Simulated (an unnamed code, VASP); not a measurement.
# O in two plane-wave programs, part 2 of 2

Wanted: the spread between two codes on one cell, functional and k mesh. The cell is taken from a series of runs on this material, whose earlier steps may have relaxed, scaled, displaced or heated it; both programs get it as it stands.

VASP 6.6.1 and the unnamed code.

So far: The starting structure; the unnamed code: zone-centre phonons, PBEsol.

**3. VASP: zone-centre phonons, PBEsol**

Level of this step: PBEsol, spin-polarised from a ferromagnetic start; plane waves and PAW (O) (VASP).

The same cell, functional, mesh and smearing now go to VASP, with its own data sets.

Lines of VASP's logs that name or quote its potential files are left out.

The input, INCAR:

```
SYSTEM = O
PREC = Accurate
ENCUT = 600
EDIFF = 1E-08
NELM = 200
ISMEAR = 0
SIGMA = 0.02
LREAL = .FALSE.
ALGO = Normal
GGA = PS
NBANDS = 14
ISPIN = 2
MAGMOM = 0.56 0.56
LORBIT = 11
LWAVE = .FALSE.
LCHARG = .FALSE.
ISIF = 2
IBRION = 8
LEPSILON = .TRUE.
LASPH = .TRUE.
GGA_COMPAT = .FALSE.
KPAR = 2
```

The input, POSCAR:

```
O
1.0
    1.9811820753      1.1438360045      4.0101543793
   -1.9811820753      1.1438360045      4.0101543793
    0.0000000000     -2.2876720090      4.0101543793
O
2
Direct
    0.0502214024      0.0502214024      0.0502214024
    0.9497785976      0.9497785976      0.9497785976
```

The input, KPOINTS:

```
Automatic mesh
0
Gamma
10 10 10
0 0 0
```

PAW data sets: O (PBE family, release 64).

Run with:

```console
mpirun -np 2 vasp_std
```

Numbers of over 12 decimals in the logs are rounded to 6 here.

Output:

```text
[banner, memory and clock lines left out]
running    2 mpi-ranks, on    1 nodes
 distrk:  each k-point on    1 cores,    2 groups
 distr:  one band on    1 cores,    1 groups

 POSCAR found type information on POSCAR O
 POSCAR found :  1 types and       2 ions
|                                                                             |
|               ----> ADVICE to this user running VASP <----                  |
|                                                                             |
|     You enforced a specific xc type in the INCAR file but a different       |
|     [... a line on the potential file left out ...]
|     I HOPE YOU KNOW WHAT YOU ARE DOING!                                     |
|                                                                             |

 LDA part: xc-table for (Slater+PW92), standard interpolation
 POSCAR, INCAR and KPOINTS ok, starting setup
 FFT: planning ... GRIDC
 FFT: planning ... GRID_SOFT
 FFT: planning ... GRID
 WAVECAR not read
 entering main loop
       N       E                     dE             d eps       ncg     rms          rms(c)
DAV:   1     0.539809594839E+02    0.53981E+02   -0.53863E+03  6496   0.752E+02
DAV:   2    -0.691577722449E+01   -0.60897E+02   -0.57976E+02  9110   0.170E+02
DAV:   3    -0.100720208478E+02   -0.31562E+01   -0.29781E+01  7744   0.369E+01
DAV:   4    -0.100890055203E+02   -0.16985E-01   -0.16983E-01  7462   0.316E+00
DAV:   5    -0.100891165631E+02   -0.11104E-03   -0.11104E-03  7768   0.243E-01    0.790E+00
DAV:   6    -0.102279377626E+02   -0.13882E+00   -0.11062E+00  7042   0.797E+00    0.323E+00
DAV:   7    -0.102877938721E+02   -0.59856E-01   -0.21091E-01  6730   0.376E+00    0.146E+00
DAV:   8    -0.102796233007E+02    0.81706E-02   -0.42610E-02  7210   0.175E+00    0.492E-01
DAV:   9    -0.102812913449E+02   -0.16680E-02   -0.36935E-03  6952   0.535E-01    0.212E-01
DAV:  10    -0.102815856370E+02   -0.29429E-03   -0.40860E-04  6922   0.187E-01    0.580E-02
DAV:  11    -0.102816176160E+02   -0.31979E-04   -0.79461E-05  6760   0.775E-02    0.203E-02
DAV:  12    -0.102816255250E+02   -0.79090E-05   -0.71506E-06  7648   0.231E-02    0.801E-03
DAV:  13    -0.102816273284E+02   -0.18033E-05   -0.19455E-06  6820   0.112E-02    0.362E-03
DAV:  14    -0.102816284650E+02   -0.11366E-05   -0.82265E-07  6820   0.809E-03    0.172E-03
DAV:  15    -0.102816285569E+02   -0.91939E-07   -0.93232E-08  7648   0.286E-03    0.545E-04
DAV:  16    -0.102816285592E+02   -0.22962E-08   -0.11432E-08  6988   0.826E-04
   1 F= -.10281629E+02 E0= -.10281629E+02  d E =-.100481E-32  mag=     2.0000
 Linear response reoptimize wavefunctions to high precision
DAV:   1    -0.102816285698E+02   -0.10523E-07   -0.43153E-09  6790   0.641E-04
DAV:   2    -0.102816285698E+02   -0.10346E-10   -0.16402E-11  6770   0.350E-05
 Linear response G [H, r] |phi>, progress :
  Direction:   1
       N       E                     dE             d eps       ncg     rms
RMM:   1    -0.415446688138E+02   -0.41545E+02    0.49598E+01 13387   0.581E+01
RMM:   2    -0.428005504306E+02   -0.12559E+01   -0.11178E+00 11301   0.818E+00
RMM:   3    -0.428256423454E+02   -0.25092E-01   -0.77799E-02 11771   0.138E+00
RMM:   4    -0.428260425254E+02   -0.40018E-03   -0.26155E-04 11798   0.920E-02
RMM:   5    -0.428260487340E+02   -0.62086E-05   -0.26540E-05 12076   0.236E-02
RMM:   6    -0.428260490612E+02   -0.32721E-06   -0.19314E-06 11511   0.512E-03
RMM:   7    -0.428260490693E+02   -0.81184E-08   -0.86048E-08  9770   0.477E-04
 Linear response G [H, r] |phi>, progress :
  Direction:   2
       N       E                     dE             d eps       ncg     rms
RMM:   1    -0.411463757811E+02   -0.41146E+02    0.52036E+01 13615   0.580E+01
RMM:   2    -0.423890056544E+02   -0.12426E+01   -0.11538E+00 11219   0.818E+00
RMM:   3    -0.424147305784E+02   -0.25725E-01   -0.79292E-02 11607   0.138E+00
RMM:   4    -0.424151258895E+02   -0.39531E-03   -0.27364E-04 11688   0.919E-02
RMM:   5    -0.424151319484E+02   -0.60589E-05   -0.26576E-05 12064   0.231E-02
RMM:   6    -0.424151322098E+02   -0.26139E-06   -0.14520E-06 11479   0.418E-03
RMM:   7    -0.424151322148E+02   -0.49681E-08   -0.77062E-08  9679   0.423E-04
 Linear response G [H, r] |phi>, progress :
  Direction:   3
       N       E                     dE             d eps       ncg     rms
RMM:   1    -0.397415927626E+02   -0.39742E+02    0.10143E+02 14828   0.646E+01
RMM:   2    -0.420693359979E+02   -0.23277E+01   -0.17423E+00 11193   0.994E+00
RMM:   3    -0.420683502905E+02    0.98571E-03   -0.16056E-02 11970   0.798E-01
RMM:   4    -0.420683004310E+02    0.49860E-04   -0.44186E-04 12682   0.123E-01
RMM:   5    -0.420682993662E+02    0.10648E-05   -0.48767E-06 12734   0.124E-02
RMM:   6    -0.420682993756E+02   -0.93551E-08   -0.21711E-07 12460   0.207E-03
[...]
Linear response to external field (no local field effect), progress :
  Direction:   2
       N       E                     dE             d eps       ncg     rms          rms(c)
RMM:   1    -0.566714355742E-01   -0.56671E-01   -0.83879E-02 14626   0.123E+00
RMM:   2    -0.567816502195E-01   -0.11021E-03   -0.58801E-04 10987   0.168E-01
RMM:   3    -0.567849120953E-01   -0.32619E-05   -0.54445E-06 11609   0.155E-02
RMM:   4    -0.567849432684E-01   -0.31173E-07   -0.40003E-08 11692   0.116E-03
[...]
RMM:   4    -0.530252397545E-01    0.56311E-03   -0.41767E-03 26385   0.421E-01    0.135E-01
RMM:   5    -0.545796112429E-01   -0.15544E-02   -0.26415E-04 26892   0.124E-01    0.552E-02
RMM:   6    -0.559523201550E-01   -0.13727E-02   -0.45031E-05 25312   0.613E-02    0.208E-02
RMM:   7    -0.561020068457E-01   -0.14969E-03   -0.60289E-06 25884   0.245E-02    0.603E-03
RMM:   8    -0.561672368725E-01   -0.65230E-04   -0.57597E-07 27629   0.604E-03    0.325E-03
RMM:   9    -0.562292719704E-01   -0.62035E-04   -0.28241E-07 26263   0.407E-03    0.861E-04
RMM:  10    -0.562268666515E-01    0.24053E-05   -0.11546E-08 28043   0.110E-03    0.216E-04
RMM:  11    -0.562262956816E-01    0.57097E-06    0.44419E-08 28365   0.312E-04    0.991E-05
RMM:  12    -0.562263362567E-01   -0.40575E-07    0.10103E-07 24168   0.235E-04    0.376E-05
RMM:  13    -0.562265093630E-01   -0.17311E-06    0.13248E-08 22792   0.723E-05    0.849E-06
 change of polarisation eV/A/(eV/A) component  2 :    -0.001     0.100    -0.000
 dielectric tensor                  component  2 :    -0.002     1.331    -0.000
 Linear response to external field, progress :
  Direction:   3
       N       E                     dE             d eps       ncg     rms          rms(c)
RMM:   1    -0.167132087787E+00   -0.16713E+00   -0.67812E-01 14457   0.225E+00
RMM:   2    -0.171062293931E+00   -0.39302E-02   -0.20051E-03 11104   0.299E-01    0.242E+00
RMM:   3    -0.147427014974E+00    0.23635E-01   -0.26045E-01 10775   0.294E+00    0.159E+00
RMM:   4    -0.108255574419E+00    0.39171E-01   -0.30509E-02 10041   0.124E+00    0.415E-01
RMM:   5    -0.108312832214E+00   -0.57258E-04   -0.96879E-03 10332   0.633E-01    0.153E-01
RMM:   6    -0.109530933462E+00   -0.12181E-02   -0.11042E-03 10728   0.219E-01    0.490E-02
RMM:   7    -0.109812461585E+00   -0.28153E-03   -0.45373E-05 10584   0.564E-02    0.262E-02
RMM:   8    -0.110355863443E+00   -0.54340E-03   -0.10351E-05 10583   0.307E-02    0.954E-03
RMM:   9    -0.110496563111E+00   -0.14070E-03   -0.13712E-06 11107   0.985E-03    0.313E-03
RMM:  10    -0.110558313171E+00   -0.61750E-04   -0.29864E-07 10892   0.463E-03    0.158E-03
RMM:  11    -0.110565164491E+00   -0.68513E-05   -0.14353E-07 10670   0.343E-03    0.656E-04
RMM:  12    -0.110554864773E+00    0.10300E-04   -0.15438E-08 10931   0.124E-03    0.187E-04
RMM:  13    -0.110550921355E+00    0.39434E-05   -0.15850E-09 11292   0.341E-04    0.936E-05
RMM:  14    -0.110549611696E+00    0.13097E-05   -0.92563E-10  9714   0.227E-04    0.305E-05
RMM:  15    -0.110550020368E+00   -0.40867E-06   -0.14375E-10  9004   0.632E-05    0.118E-05
RMM:  16    -0.110550117033E+00   -0.96665E-07    0.36702E-10  7008   0.343E-05    0.444E-06
 change of polarisation eV/A/(eV/A) component  3 :     0.001     0.004     0.185
 dielectric tensor                  component  3 :     0.005     0.012     1.615
 Linear response DOF=           2
 Linear response progress:
  Degree of freedom:   1/  2
       N       E                     dE             d eps       ncg     rms          rms(c)
RMM:   1    -0.375450839902E+00   -0.37545E+00    0.77078E-02 56065   0.366E+00
RMM:   2    -0.366665083270E+00    0.87858E-02   -0.66243E-03 42568   0.556E-01    0.372E-01
RMM:   3    -0.368764710159E+00   -0.20996E-02   -0.26951E-03 39289   0.461E-01    0.150E-01
RMM:   4    -0.368626583195E+00    0.13813E-03   -0.24935E-04 38820   0.164E-01    0.614E-02
RMM:   5    -0.369125889880E+00   -0.49931E-03   -0.30062E-05 46640   0.469E-02    0.251E-02
RMM:   6    -0.369271852834E+00   -0.14596E-03   -0.39338E-06 45886   0.209E-02    0.544E-03
RMM:   7    -0.369272201667E+00   -0.34883E-06   -0.45413E-07 47309   0.596E-03    0.244E-03
RMM:   8    -0.369272131558E+00    0.70108E-07   -0.77959E-08 48808   0.262E-03    0.548E-04
RMM:   9    -0.369271377259E+00    0.75430E-06   -0.55088E-09 48927   0.634E-04    0.203E-04
RMM:  10    -0.369272249084E+00   -0.87182E-06   -0.23546E-09 50347   0.305E-04    0.867E-05
RMM:  11    -0.369272406178E+00   -0.15709E-06   -0.75438E-10 49515   0.147E-04    0.215E-05
RMM:  12    -0.369272370197E+00    0.35981E-07    0.23033E-09 52558   0.377E-05    0.110E-05
RMM:  13    -0.369272440249E+00   -0.70052E-07    0.62837E-09 50010   0.270E-05    0.294E-06
RMM:  14    -0.369272458677E+00   -0.18429E-07   -0.54567E-09 48385   0.153E-05    0.898E-07
RMM:  15    -0.369272460355E+00   -0.16780E-08   -0.42327E-09 46523   0.115E-05    0.480E-07
 first order change of Fermi-energy  -0.34577E-03
 force on displaced ion       1 direction 1 :   1.297   0.000   0.000
 Born effective charge ion    1 direction 1 :  -0.000   0.000  -0.000
 Linear response progress:
  Degree of freedom:   2/  2
       N       E                     dE             d eps       ncg     rms          rms(c)
RMM:   1    -0.344702767722E+00   -0.34470E+00    0.48267E-01 12996   0.375E+00
RMM:   2    -0.345399233812E+00   -0.69647E-03   -0.35308E-03  9949   0.434E-01    0.660E-01
RMM:   3    -0.344768888476E+00    0.63035E-03   -0.85787E-03  9802   0.711E-01    0.299E-01
RMM:   4    -0.343458049134E+00    0.13108E-02   -0.12489E-03  9757   0.286E-01    0.126E-01
RMM:   5    -0.343210260326E+00    0.24779E-03   -0.16936E-04  9808   0.105E-01    0.543E-02
RMM:   6    -0.343243179451E+00   -0.32919E-04   -0.33781E-05  9997   0.522E-02    0.279E-02
RMM:   7    -0.343307974757E+00   -0.64795E-04   -0.56193E-06 10177   0.249E-02    0.953E-03
RMM:   8    -0.343295553208E+00    0.12422E-04   -0.14815E-06 10536   0.104E-02    0.260E-03
RMM:   9    -0.343292429766E+00    0.31234E-05   -0.50788E-08 10714   0.378E-03    0.136E-03
RMM:  10    -0.343293228143E+00   -0.79838E-06   -0.18013E-07 10584   0.237E-03    0.469E-04
RMM:  11    -0.343293716369E+00   -0.48823E-06   -0.12188E-08 11062   0.774E-04    0.246E-04
RMM:  12    -0.343293846967E+00   -0.13060E-06    0.26481E-08 10666   0.484E-04    0.940E-05
RMM:  13    -0.343294176677E+00   -0.32971E-06    0.52267E-09 11294   0.167E-04    0.244E-05
RMM:  14    -0.343294361715E+00   -0.18504E-06   -0.54766E-10 11312   0.623E-05    0.127E-05
RMM:  15    -0.343294474513E+00   -0.11280E-06   -0.10568E-09 11015   0.416E-05    0.385E-06
RMM:  16    -0.343294470518E+00    0.39946E-08   -0.15385E-09 11628   0.169E-05    0.150E-06
 first order change of Fermi-energy  -0.21448E+02
 force on displaced ion       1 direction 3 :   0.000  -0.000 -86.599
 Born effective charge ion    1 direction 3 :   0.000   0.000  -0.000
 Born effective charges drift removed
 Linear response finished
```

From OUTCAR (step 3):

```text
ion  position               nearest neighbor table
   1  0.050  0.050  0.050-   2 1.21
   2  0.950  0.950  0.950-   1 1.21

  LATTYP: Found a trigonal (rhomboedric) cell.
 ALAT       =     4.6167934074
 COS(alpha) =     0.6317032440

 Subroutine GETGRP returns: Found 12 space group operations
 (whereof 12 operations were pure point group operations)

The static configuration has the point symmetry D_3d.

 Found    116 irreducible k-points:

   k-points           NKPTS =    116   k-points in BZ     NKDIM =    116   number of bands    NBANDS=     14

   dimension x,y,z NGX =    40 NGY =   40 NGZ =   40
   dimension x,y,z NGXF=    80 NGYF=   80 NGZF=   80

   ENCUT  =  600.0 eV  44.10 Ry    6.64 a.u.   9.22  9.22  9.22*2*pi/ulx,y,z

   NELECT =      12.0000    total number of electrons

 k-points in reciprocal lattice and weights: Automatic mesh
   0.00000000  0.00000000  0.00000000       0.001
   0.10000000  0.00000000  0.00000000       0.006
   0.20000000  0.00000000  0.00000000       0.006
   0.30000000  0.00000000 -0.00000000       0.006
   0.40000000  0.00000000  0.00000000       0.006
   0.50000000  0.00000000  0.00000000       0.003
   0.10000000  0.10000000  0.00000000       0.006
   0.20000000  0.10000000  0.00000000       0.012
   0.30000000  0.10000000 -0.00000000       0.012
[...]
1 -81.0151       2 -81.0151

  Total       -0.0684405     -0.0684405      1.7511581      0.0000000      0.0000000      0.0000000
  in kB       -2.0110512     -2.0110512     51.4559313      0.0000000      0.0000000      0.0000000
  external PRESSURE =      15.8112763 kB  Pullay stress =       0.0000000 kB

  energy-cutoff  :      600.00
  volume of cell :       54.53
      direct lattice vectors                 reciprocal lattice vectors
     1.981182075  1.143836005  4.010154379     0.252374583  0.145708533  0.083122319
    -1.981182075  1.143836005  4.010154379    -0.252374583  0.145708533  0.083122319
     0.000000000 -2.287672009  4.010154379     0.000000000 -0.291417067  0.083122319

 POSITION                                       TOTAL-FORCE (eV/Angst)
 -----------------------------------------------------------------------------------
      0.00000      0.00000      0.60419         0.000000      0.000000      1.529165
      0.00000      0.00000     11.42628         0.000000      0.000000     -1.529165
 -----------------------------------------------------------------------------------
    total drift:                                0.000000     -0.000000      0.000000

 MACROSCOPIC STATIC DIELECTRIC TENSOR (including local field effects in DFT)
 ------------------------------------------------------
           1.331404     0.000000     0.000000
           0.000000     1.331404    -0.000000
           0.000000     0.000000     1.615067
 ------------------------------------------------------

 PIEZOELECTRIC TENSOR (including local field effects)  for field in x, y, z        (C/m^2)
          XX          YY          ZZ          XY          YZ          ZX
  --------------------------------------------------------------------------------
  x     0.00000     0.00000     0.00000     0.00000     0.00000     0.00000
  y     0.00000     0.00000     0.00000     0.00000     0.00000     0.00000
  z     0.00000     0.00000     0.00000     0.00000     0.00000     0.00000

 BORN EFFECTIVE CHARGES (including local field effects) (in |e|, cummulative output)
 ---------------------------------------------------------------------------------
 ion    1
    1     0.00000     0.00000     0.00000
    2     0.00000     0.00000     0.00000
    3     0.00000     0.00000     0.00000
 ion    2
    1     0.00000     0.00000     0.00000
    2     0.00000     0.00000     0.00000
    3     0.00000     0.00000     0.00000

 Eigenvectors and eigenvalues of the dynamical matrix
 ----------------------------------------------------

   1 f  =   51.435487 THz   323.178695 2PiTHz 1715.703161 cm-1   212.719985 meV
             X         Y         Z           dx          dy          dz
      0.000000  0.000000  0.604187     0.000000    0.000000   -0.707107
      0.000000  0.000000 11.426276    -0.000000    0.000000    0.707107

   2 f  =    0.000000 THz     0.000002 2PiTHz    0.000010 cm-1     0.000001 meV
             X         Y         Z           dx          dy          dz
      0.000000  0.000000  0.604187    -0.023173   -0.484665    0.514357
      0.000000  0.000000 11.426276    -0.023173   -0.484665    0.514357

   3 f  =    0.000000 THz     0.000000 2PiTHz    0.000002 cm-1     0.000000 meV
             X         Y         Z           dx          dy          dz
      0.000000  0.000000  0.604187    -0.698249   -0.063771   -0.091548
      0.000000  0.000000 11.426276    -0.698249   -0.063771   -0.091548

   4 f/i=    0.000000 THz     0.000001 2PiTHz    0.000004 cm-1     0.000001 meV
             X         Y         Z           dx          dy          dz
      0.000000  0.000000  0.604187     0.109137   -0.510914   -0.476504
      0.000000  0.000000 11.426276     0.109137   -0.510914   -0.476504

   5 f/i=    6.293844 THz    39.545390 2PiTHz  209.940047 cm-1    26.029237 meV
             X         Y         Z           dx          dy          dz
      0.000000  0.000000  0.604187     0.707107    0.000002   -0.000000
      0.000000  0.000000 11.426276    -0.707107   -0.000002   -0.000000

   6 f/i=    6.293844 THz    39.545390 2PiTHz  209.940047 cm-1    26.029237 meV
             X         Y         Z           dx          dy          dz
      0.000000  0.000000  0.604187     0.000002   -0.707107    0.000000
      0.000000  0.000000 11.426276    -0.000002    0.707107    0.000000

 MACROSCOPIC STATIC DIELECTRIC TENSOR IONIC CONTRIBUTION
 ------------------------------------------------------
           0.000000     0.000000     0.000000
           0.000000     0.000000     0.000000
           0.000000     0.000000     0.000000
 ------------------------------------------------------

 ELASTIC MODULI CONTR FROM IONIC RELAXATION (kBar)
 Direction    XX          YY          ZZ          XY          YZ          ZX
 --------------------------------------------------------------------------------
 XX          -0.0015     -0.0015      2.3009     -0.0000     -0.0000      0.0000
 YY          -0.0015     -0.0015      2.3009     -0.0000     -0.0000      0.0000
 ZZ           2.3009      2.3009  -3606.7263      0.0000      0.0000     -0.0000
 XY          -0.0000     -0.0000      0.0000     -0.0000     -0.0000      0.0000
 YZ          -0.0000     -0.0000      0.0000     -0.0000     -0.0000      0.0000
 ZX           0.0000      0.0000     -0.0000      0.0000      0.0000     -0.0000
 --------------------------------------------------------------------------------

 PIEZOELECTRIC TENSOR IONIC CONTR  for field in x, y, z        (C/m^2)
          XX          YY          ZZ          XY          YZ          ZX
  --------------------------------------------------------------------------------
  x     0.00000     0.00000     0.00000     0.00000     0.00000     0.00000
  y     0.00000     0.00000     0.00000     0.00000     0.00000     0.00000
  z     0.00000     0.00000     0.00000     0.00000     0.00000     0.00000

 magnetization (x)
# of ion       s       p       d       tot
------------------------------------------
    1        0.009   0.797   0.000   0.806
    2        0.009   0.797   0.000   0.806
--------------------------------------------------
tot          0.018   1.594   0.000   1.612
```

The gap is read on the k-mesh alone, so it is an upper bound where the band edges lie off the mesh. Energies printed during the response cycles are not total energies of the cell. The dielectric response converges more slowly with the mesh than energies do, so tensor and charges may still move on a finer one. With imaginary modes the cell is no minimum, so the ionic parts of its dielectric, piezoelectric and elastic tensors have no meaning. The PAW data sets were made with PBE, which is usual practice but a small mismatch for other functionals.

**4. Differences**

Known differences besides the potentials themselves: VASP starts from the moments at which the unnamed code ended; VASP's run holds the zone centre alone; the cutoff is 1142.88 eV in the unnamed code and 600 eV in VASP. Total energies have different zeros and are not compared.

Compared:

```csv
quantity,unnamed code,VASP,difference
ε∞ xx,1.33,1.33,+0.05 %
ε∞ yy,1.33,1.33,+0.05 %
ε∞ zz,1.62,1.62,+0.21 %
Born charge of O1 (mean of the diagonal) (e),0.00,0.00,0.00
"optical mode 1 to 2 (imaginary, printed as negative) (cm⁻¹)",-34.8,-209.9,+175.1
optical mode 3 (cm⁻¹),1577.2,1715.7,-8.07 %
```

Modes are paired by rising frequency, not by their patterns, so a pair may set unlike modes beside each other; they are those without the splitting of longitudinal modes. Moments aren't recorded for both runs of this pair, so they may hold unlike magnetic states.

**5. Outcome**

```yaml
r_m_s_difference_of_the_optical_zone_centre_modes_each_program_s_sorted_by_frequency_zone_centre_phonons_pbesol: 164 cm⁻¹
difference_in_optical_mode_3_zone_centre_phonons_pbesol: -8.1 %
```

**Reading.** The r.m.s. difference of the optical zone-centre modes, each program's sorted by frequency is 164 cm⁻¹ (zone-centre phonons, PBEsol). Among the rows given in per cent, the largest difference of the zone-centre phonons, PBEsol pair is in optical mode 3, -8.1 %. What causes the difference of the zone-centre phonons, PBEsol pair stays open here. How closely two codes agree says nothing of how well the functional describes the real material.

[Lines on the potential files, build, host, timing and source positions are cut from VASP's logs without a mark.]

[Logs are printed without paths, hosts, clocks, repeated set-up lines and the standing remarks that a program may print on its own settings, such as how far it seeks lower states.]

[Hosts, paths, dates, database ids (printed as entryN), source tags and the programs' standing remarks are cut or masked in the printed files.]

[VASP runs that did not converge can be left out without a line of their own.]
